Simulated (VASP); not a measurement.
# LaP (Fm-3m) in VASP: notebook, part 3 of 3

VASP 6.6.1. Earlier steps stand in the parts before.

**6. Single point, PBEsol (25.64 Å³/atom)**

This run uses another cell than the first one, of 25.64 Å³/atom.

Input file INCAR:

```
SYSTEM = LaP
PREC     = Accurate       ! precision mode
ENCUT    = 520            ! plane-wave cutoff, eV
EDIFF    = 1E-7           ! SCF threshold, eV
ISMEAR   = 0              ! smearing method
SIGMA    = 0.05           ! smearing width, eV
LREAL    = .False.        ! projectors in reciprocal space
LASPH    = .True.         ! aspherical terms in the spheres
NELM     = 60             ! most SCF steps
ALGO     = Normal         ! electronic algorithm
ISIF     = 2              ! what is computed and relaxed
LWAVE    = .False.        ! write WAVECAR
LCHARG   = .False.        ! write CHGCAR
GGA      = PS             ! functional
NBANDS   = 15             ! bands
```

Input file KPOINTS:

```
regular mesh
0
Gamma
  10 10 10
  0 0 0
```

Input file POSCAR:

```
LaP
1.0
    0.0000000000      2.9488356223      2.9488356223
    2.9488356223      0.0000000000      2.9488356223
    2.9488356223      2.9488356223      0.0000000000
La P
1 1
Direct
    0.0000000000      0.0000000000      0.0000000000
    0.5000000000      0.5000000000      0.5000000000
```

Potentials or basis: VASP PAW PBE potentials, release 64 (La, P).

Run with:

```
$ cat potpaw_PBE.64/La/POTCAR potpaw_PBE.64/P/POTCAR > POTCAR
$ mpirun -np 1 vasp_std > vasp.out
```

OUTCAR:

```text
SYSTEM = LaP
   PREC = Accurate
   ENCUT = 520
   EDIFF = 1E-7
   ISMEAR = 0
   LREAL = .False.
   LASPH = .True.
   NELM = 60
   ISIF = 2
   GGA = PS

 ion  position               nearest neighbor table
   1  0.000  0.000  0.000-   2 2.95   2 2.95   2 2.95   2 2.95   2 2.95   2 2.95
   2  0.500  0.500  0.500-   1 2.95   1 2.95   1 2.95   1 2.95   1 2.95   1 2.95

  LATTYP: Found a face centered cubic cell.
 ALAT       =     5.8976712446

  Lattice vectors:

 A1 = (   0.0000000000,   2.9488356223,   2.9488356223)
 A2 = (   2.9488356223,   0.0000000000,   2.9488356223)
 A3 = (   2.9488356223,   2.9488356223,   0.0000000000)

Analysis of symmetry for initial positions (statically):
=====================================================================
 Subroutine PRICEL returns:
 Original cell was already a primitive cell.

 Routine SETGRP: Setting up the symmetry group for a
 face centered cubic supercell.

 Subroutine GETGRP returns: Found 48 space group operations
 (whereof 48 operations were pure point group operations)
 out of a pool of 48 trial point group operations.

The static configuration has the point symmetry O_h .

Analysis of symmetry for dynamics (positions and initial velocities):
=====================================================================
 Subroutine PRICEL returns:
 Original cell was already a primitive cell.

 Routine SETGRP: Setting up the symmetry group for a
 face centered cubic supercell.

 Subroutine GETGRP returns: Found 48 space group operations
 (whereof 48 operations were pure point group operations)
 out of a pool of 48 trial point group operations.

The dynamic configuration has the point symmetry O_h .

 Subroutine INISYM returns: Found 48 space group operations
 (whereof 48 operations are pure point group operations),
 and found     1 'primitive' translations

----------------------------------------------------------------------------------------

                                     Primitive cell

  volume of cell :      51.2840

  direct lattice vectors                    reciprocal lattice vectors
     0.000000000  2.948835622  2.948835622    -0.169558451  0.169558451  0.169558451
     2.948835622  0.000000000  2.948835622     0.169558451 -0.169558451  0.169558451
     2.948835622  2.948835622  0.000000000     0.169558451  0.169558451 -0.169558451

  length of vectors
     4.170283330  4.170283330  4.170283330     0.293683852  0.293683852  0.293683852

  position of ions in fractional coordinates (direct lattice)
     0.000000000  0.000000000  0.000000000
     0.500000000  0.500000000  0.500000000

  ion indices of the primitive-cell ions
   primitive index   ion index
                 1           1
                 2           2

----------------------------------------------------------------------------------------

 KPOINTS: regular mesh

Automatic generation of k-mesh.
 Grid dimensions read from file:
 generate k-points for:   10   10   10

 Generating k-lattice:

  Cartesian coordinates                     Fractional coordinates (reciprocal lattice)
    -0.016955845  0.016955845  0.016955845     0.100000000  0.000000000  0.000000000
     0.016955845 -0.016955845  0.016955845     0.000000000  0.100000000  0.000000000
     0.016955845  0.016955845 -0.016955845     0.000000000  0.000000000  0.100000000

  Length of vectors
     0.029368385  0.029368385  0.029368385

[... 38 lines left out ...]
   dimension x,y,z NGX =    32 NGY =   32 NGZ =   32
   dimension x,y,z NGXF=    64 NGYF=   64 NGZF=   64
   ions per type =               1   1
   NGX,Y,Z   is equivalent  to a cutoff of  12.76, 12.76, 12.76 a.u.
   NGXF,Y,Z  is equivalent  to a cutoff of  25.51, 25.51, 25.51 a.u.
 SYSTEM =  LaP
   PREC   = accura    normal or accurate (medium, high low for compatibility)
   ISTART =      0    job   : 0-new  1-cont  2-samecut
   ICHARG =      2    charge: 1-file 2-atom 10-const
   ISPIN  =      1    spin polarized calculation?
   LNONCOLLINEAR =      F non collinear calculations
   LSORBIT =      F    spin-orbit coupling
   LASPH  =      T    aspherical Exc in radial PAW
   ENCUT  =  520.0 eV  38.22 Ry    6.18 a.u.   7.75  7.75  7.75*2*pi/ulx,y,z
   NELM   =     60;   NELMIN=  2; NELMDL= -5     # of ELM steps
   EDIFF  = 0.1E-06   stopping-criterion for ELM
   LREAL  =      F    real-space projection
   EDIFFG = 0.1E-05   stopping-criterion for IOM
   NSW    =      0    number of steps for IOM
   IBRION =     -1    ionic relax: 0-MD 1-quasi-New 2-CG
   NFREE  =      0    steps in history (QN), initial steepest desc. (CG)
   ISIF   =      2    stress and relaxation
   ISYM   =      2    0-nonsym 1-usesym 2-fastsym
   POTIM  = 0.5000    time-step for ionic-motion
   TEBEG  =    0.0;   TEEND  =   0.0 temperature during run
   PSTRESS=    0.0 pullay stress
   NELECT =      16.0000    total number of electrons
   NUPDOWN=      -1.0000    fix difference up-down
   EMIN   =  10.00;   EMAX   =-10.00  energy-range for DOS
   EFERMI =   0.00;   METHOD = LEGACY
   ISMEAR =     0;   SIGMA  =   0.05  broadening in eV -4-tet -1-fermi 0-gaus
   EFERMI_NEDOS =   21; number of points for ismear=-14 and -15
   IALGO  =     38    algorithm
   IMIX   =      4    mixing-type and parameters
     AMIX     =   0.40;   BMIX     =  1.00
     AMIX_MAG =   1.60;   BMIX_MAG =  1.00
  volume/ion in A,a.u.               =      25.64       173.04
  Fermi-wavevector in a.u.,A,eV,Ry     =   1.110336  2.098230 16.773876  1.232845
  Thomas-Fermi vector in A             =   2.246886
   LORBIT       =      0    0 simple, 1 ext, 2 COOP (PROOUT), +10 PAW based schemes
   GGA     = PS    functional components
   LHFCALC =     F    Hartree Fock is set to
   AEXX    =    0.0000 exact exchange contribution
   IVDW    =     0    specifies the selected vdW correction
   LEPSILON=     F    determine dielectric tensor
   LRPA    =     F    only Hartree local field effects (RPA)
 non-spin polarized calculation
 Gauss-broadening in eV      SIGMA  =   0.05
  energy-cutoff  :      520.00
  volume of cell :       51.28
 maximum number of plane-waves:      1411
   NGX = 15   NGY = 15   NGZ = 15

 number of electron      16.0000001 magnetization

 Free energy of the ion-electron system (eV)
  ---------------------------------------------------
  ext. energy  EPLUGINS =         0.00000000
  ---------------------------------------------------
  free energy    TOTEN  =       -14.20532053 eV

  energy without entropy =      -14.20483090  energy(sigma->0) =      -14.20507572

 E-fermi :   6.9351     XC(G=0): -10.1260

 val. band max:        6.9212693147   @ k =   0.5000   0.5000   0.0000
 cond. band min:       7.0793729930   @ k =   0.0000   0.0000   0.0000
 fundamental gap:      0.1581036783
 Fermi energy:         6.9351133128

 k-point     1 :       0.0000    0.0000    0.0000
  band No.  band energies     occupation
      1     -24.5219      2.00000
      2      -8.0386      2.00000
      3      -8.0386      2.00000
      4      -8.0386      2.00000
      5      -2.3348      2.00000
      6       7.0794      0.00004
      7       7.0794      0.00004
      8       7.0794      0.00004
      9       8.6789      0.00000
     10       8.6789      0.00000
     11       8.6789      0.00000
     12       9.6363      0.00000
     13       9.6363      0.00000
     14       9.8719      0.00000
[... 401 lines left out ...]
      2      -8.6261      2.00000
      3      -8.2585      2.00000
      4      -8.2327      2.00000
      5      -1.6346      2.00000
      6       5.1968      2.00000
      7       6.3082      2.00000
      8       6.5837      2.00000
      9       7.4130      0.00000
     10      10.1677      0.00000
     11      10.2249      0.00000
     12      10.2811      0.00000
     13      10.2952      0.00000
     14      10.4671      0.00000
     15      10.6586      0.00000

 [... further k-points ...]

------------------------ aborting loop because EDIFF is reached ----------------------------------------

  FORCE on cell =-STRESS in cart. coord.  units (eV):
  Direction    XX          YY          ZZ          XY          YZ          ZX
  --------------------------------------------------------------------------------------
  -------------------------------------------------------------------------------------
  Total        1.0815008      1.0815008      1.0815008      0.0000000      0.0000000     -0.0000000
  in kB       33.7874754     33.7874754     33.7874754      0.0000000      0.0000000     -0.0000000
  external PRESSURE =      33.7874754 kB  Pullay stress =       0.0000000 kB

 VOLUME and BASIS-vectors are now :
 -----------------------------------------------------------------------------
  energy-cutoff  :      520.00
  volume of cell :       51.28
      direct lattice vectors                 reciprocal lattice vectors
     0.000000000  2.948835622  2.948835622    -0.169558451  0.169558451  0.169558451
     2.948835622  0.000000000  2.948835622     0.169558451 -0.169558451  0.169558451
     2.948835622  2.948835622  0.000000000     0.169558451  0.169558451 -0.169558451

 POSITION                                       TOTAL-FORCE (eV/Angst)
 -----------------------------------------------------------------------------------
      0.00000      0.00000      0.00000         0.000000     -0.000000     -0.000000
      2.94884      2.94884      2.94884        -0.000000      0.000000      0.000000
 -----------------------------------------------------------------------------------
    total drift:                                0.000000     -0.000000     -0.000000

  FREE ENERGIE OF THE ION-ELECTRON SYSTEM (eV)
  ---------------------------------------------------
  free  energy   TOTEN  =       -14.2053205334 eV

  energy  without entropy=      -14.2048308990  energy(sigma->0) =      -14.20507572
```

Wall time 37 s (1 thread of Intel Xeon Platinum 8259CL at 2.50GHz (Skylake/Cascade Lake), shared host); peak memory 0.21 GiB.

Results:

```
Free energy            : -14.2053 eV
Pressure               : 3.4 GPa
Band gap on the k mesh : zero (bands 8 and 9 overlap by 0.22 eV)
```

Levels at points of the mesh, in eV from the Fermi level:
```tsv
k point	band 5	band 6	band 7	band 8	band 9	band 10	band 11	band 12
(0.00, 0.00, 0.00)	-9.27	0.14	0.14	0.14	1.74	1.74	1.74	2.70
(0.50, 0.00, 0.00)	-7.50	-3.22	-1.79	-1.79	2.72	3.11	3.11	3.47
(0.50, 0.50, 0.00)	-8.91	-0.74	-0.29	-0.01	-0.01	3.30	3.34	3.44
```

Caveat: the cell stands under pressure; semilocal functionals underestimate gaps, and a narrow one can read as zero; the PAW data sets were made with another functional, which shifts forces and pressure a little; spin-orbit coupling is left out, which moves the levels of the heavy elements.

**7. Summary**

```tsv
cell	gap on the mesh (eV)	pressure (GPa)
a = 3.924 Å, angles 60.0°, 2 atoms	none	26.4
a = 3.989 Å, angles 60.0°, 2 atoms	none	18.8
a = 4.051 Å, angles 60.0°, 2 atoms	none	12.6
a = 4.112 Å, angles 60.0°, 2 atoms	none	7.6
a = 4.170 Å, angles 60.0°, 2 atoms	none	3.4
```

Alike in all rows: task single point; level PBEsol; potentials or basis VASP PAW PBE potentials, release 64 (La, P); no spin polarisation; k mesh 10 × 10 × 10; cutoff (eV) 520; smearing gaussian 0.05 eV.

Caveats: the cell stands under pressure; semilocal functionals underestimate gaps, and a narrow one can read as zero; the PAW data sets were made with another functional, which shifts forces and pressure a little; spin-orbit coupling is left out, which moves the levels of the heavy elements.

Total energies depend on the potentials used, so only differences within one code and one set of settings carry meaning.

The gap in the log of VASP goes by the Fermi energy; the results here count the filled bands.